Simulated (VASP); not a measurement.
# NaBeH3 in VASP: further runs, part 2 of 2

VASP 6.6.1. Earlier steps stand in the parts before.

### 3 Single point, PBEsol

The input, INCAR:

```
SYSTEM = NaBeH3
ALGO = Normal
EDIFF = 1E-6
ENCUT = 520
GGA = PS
ISIF = 2
ISMEAR = 0
LASPH = .TRUE.
LCHARG = .FALSE.
LREAL = .FALSE.
LWAVE = .FALSE.
NBANDS = 14
NELM = 60
PREC = Accurate
SIGMA = 0.01
```

The input, KPOINTS:

```
k-points
0
G
  7 7 7
  0 0 0
```

The input, POSCAR:

```
NaBeH3
1.0
    3.3428900000      0.0000000000      0.0000000000
    0.0000000000      3.3428900000      0.0000000000
    0.0000000000      0.0000000000      3.3428900000
Na Be H
1 1 3
Direct
    0.5000000000      0.5000000000      0.5000000000
    0.0000000000      0.0000000000     -0.0059828472
    0.5000000000      0.0000000000      0.0000000000
    0.0000000000      0.5000000000      0.0000000000
    0.0000000000      0.0000000000      0.5000000000
```

Potentials or basis: VASP PAW PBE potentials, release 64 (Na_pv, Be, H).

Command:

```bash
$ cat potpaw_PBE.64/Na_pv/POTCAR potpaw_PBE.64/Be/POTCAR potpaw_PBE.64/H/POTCAR > POTCAR
$ mpirun -np 1 vasp_std > vasp.out
```

OUTCAR:

```text
SYSTEM = NaBeH3
   EDIFF = 1E-6
   ENCUT = 520
   GGA = PS
   ISIF = 2
   ISMEAR = 0
   LASPH = .TRUE.
   LREAL = .FALSE.
   NELM = 60
   PREC = Accurate

 ion  position               nearest neighbor table
   1  0.500  0.500  0.500-
   2  0.000  0.000  0.994-
   3  0.500  0.000  0.000-
   4  0.000  0.500  0.000-
   5  0.000  0.000  0.500-

  LATTYP: Found a simple cubic cell.
 ALAT       =     3.3428900000

  Lattice vectors:

 A1 = (   3.3428900000,   0.0000000000,   0.0000000000)
 A2 = (   0.0000000000,   3.3428900000,   0.0000000000)
 A3 = (   0.0000000000,   0.0000000000,   3.3428900000)

Analysis of symmetry for initial positions (statically):
=====================================================================
 Subroutine PRICEL returns:
 Original cell was already a primitive cell.

 Routine SETGRP: Setting up the symmetry group for a
 simple cubic supercell.

 Subroutine GETGRP returns: Found  8 space group operations
 (whereof  8 operations were pure point group operations)
[... 179 lines left out ...]
  band No.  band energies     occupation
      1     -21.0364      2.00000
      2     -21.0364      2.00000
      3     -21.0364      2.00000
      4      -7.0838      2.00000
      5       2.0102      2.00000
      6       2.0144      2.00000
      7       5.7539      0.00000
      8       5.7539      0.00000
      9       5.7590      0.00000
     10      12.3340      0.00000
     11      17.4113      0.00000
     12      17.4123      0.00000
     13      18.7635      0.00000
     14      18.7663      0.00000
[... 377 lines left out ...]
      1     -21.0814      2.00000
      2     -21.0459      2.00000
      3     -21.0432      2.00000
      4      -5.7405      2.00000
      5      -1.1997      2.00000
      6       0.8010      2.00000
      7       5.3506      0.00000
      8       8.7967      0.00000
      9      10.1271      0.00000
     10      11.1726      0.00000
     11      11.8840      0.00000
     12      13.5053      0.00000
     13      16.6363      0.00000
     14      17.9103      0.00000

 [... further k-points ...]
[... 5 lines left out ...]
  --------------------------------------------------------------------------------------
  -------------------------------------------------------------------------------------
  Total       -0.2054990     -0.2054990     -0.1943863      0.0000000      0.0000000      0.0000000
  in kB       -8.8136139     -8.8136139     -8.3370051      0.0000000      0.0000000      0.0000000
  external PRESSURE =      -8.6547443 kB  Pullay stress =       0.0000000 kB

 VOLUME and BASIS-vectors are now :
 -----------------------------------------------------------------------------
  energy-cutoff  :      520.00
  volume of cell :       37.36
      direct lattice vectors                 reciprocal lattice vectors
     3.342890000  0.000000000  0.000000000     0.299142359  0.000000000  0.000000000
     0.000000000  3.342890000  0.000000000     0.000000000  0.299142359  0.000000000
     0.000000000  0.000000000  3.342890000     0.000000000  0.000000000  0.299142359

 POSITION                                       TOTAL-FORCE (eV/Angst)
 -----------------------------------------------------------------------------------
      1.67145      1.67145      1.67145         0.000000     -0.000000     -0.022199
      0.00000      0.00000      3.32289         0.000000      0.000000      0.034488
      1.67145      0.00000      0.00000        -0.000000      0.000000     -0.013344
      0.00000      1.67145      0.00000         0.000000      0.000000     -0.013344
      0.00000      0.00000      1.67145         0.000000      0.000000      0.014399
 -----------------------------------------------------------------------------------
    total drift:                                0.000000      0.000000     -0.000013

  FREE ENERGIE OF THE ION-ELECTRON SYSTEM (eV)
  ---------------------------------------------------
  free  energy   TOTEN  =       -15.6678229618 eV

  energy  without entropy=      -15.6678229618  energy(sigma->0) =      -15.66782296
```

stdout:

```text
POSCAR found type information on POSCAR NaBeH
 POSCAR found :  3 types and       5 ions
 scaLAPACK will be used
 -----------------------------------------------------------------------------
|                                                                             |
|                                                                             |
|     You enforced a specific xc type in the INCAR file but a different       |
|     I HOPE YOU KNOW WHAT YOU ARE DOING!                                     |
|                                                                             |
 -----------------------------------------------------------------------------

 LDA part: xc-table for (Slater+PW92), standard interpolation
 POSCAR, INCAR and KPOINTS ok, starting setup
 FFT: planning ... GRIDC
 FFT: planning ... GRID_SOFT
 FFT: planning ... GRID
 WAVECAR not read
 entering main loop
```

Wall time 13 s (1 thread of Intel Xeon Platinum 8375C at 2.90GHz (Ice Lake), shared host); peak memory 0.16 GiB.

Results:

- Free energy: -15.6678 eV
- Pressure: -0.9 GPa
- Largest force: 0.034 eV/Å
- Band gap on the k mesh: 1.13 eV, indirect (least direct gap 3.74 eV)

Forces in eV/Å, atoms in the order of the input:
```
Na   0.000  0.000 -0.022
Be   0.000  0.000  0.034
H    0.000  0.000 -0.013
H    0.000  0.000 -0.013
H    0.000  0.000  0.014
```

Levels at points of the mesh, in eV from the valence-band top:
| k point | band 3 | band 4 | band 5 | band 6 | band 7 | band 8 | band 9 | band 10 |
| --- | --- | --- | --- | --- | --- | --- | --- | --- |
| (0.00, 0.00, 0.00) | -23.71 | -9.76 | -0.67 | -0.66 | 3.08 | 3.08 | 3.08 | 9.66 |

Caveat: the PAW data sets were made with another functional, which shifts forces and pressure a little. Expect the measured gap to be larger: semilocal functionals such as PBEsol lack the derivative discontinuity.

### 4 Single point, PBEsol

The input, INCAR:

```
  ALGO = Normal
  EDIFF = 1E-6
  ENCUT = 520
  GGA = PS
  ISIF = 2
  ISMEAR = 0
  LASPH = True
  LCHARG = True
  LELF = True
  LREAL = False
  LVHAR = True
  LWAVE = False
  NBANDS = 14
  NELM = 100
  PREC = Accurate
  SIGMA = 0.01
```

The input, KPOINTS:

```
k-points
0
Gamma
  7 7 7
```

Changes to POSCAR since step 3:

```diff
@@ -9,3 +9,3 @@
     0.5000000000      0.5000000000      0.5000000000
-    0.0000000000      0.0000000000     -0.0059828472
+    0.0000000000      0.0000000000     -0.0029914236
     0.5000000000      0.0000000000      0.0000000000
```

Command:

```bash
$ cat potpaw_PBE.64/Na_pv/POTCAR potpaw_PBE.64/Be/POTCAR potpaw_PBE.64/H/POTCAR > POTCAR
$ mpirun -np 1 vasp_std > vasp.out
```

It took 14 s on 1 thread of Intel Xeon Platinum 8375C at 2.90GHz (Ice Lake), shared host; peak memory 0.15 GiB.

Results (log left out):

- Free energy: -15.6681 eV
- Pressure: -0.9 GPa
- Largest force: 0.017 eV/Å
- Band gap on the k mesh: 1.13 eV, indirect (least direct gap 3.74 eV)

Forces in eV/Å, atoms in the order of the input:
```
Na   0.000  0.000 -0.011
Be   0.000  0.000  0.017
H    0.000  0.000 -0.007
H    0.000  0.000 -0.007
H    0.000  0.000  0.007
```

Levels at points of the mesh, in eV from the valence-band top:
```
           k point  band 4  band 5  band 6  band 7  band 8  band 9
(0.00, 0.00, 0.00)   -9.76   -0.66   -0.66    3.08    3.08    3.08
```

Caveat: the PAW data sets were made with another functional, which shifts forces and pressure a little.
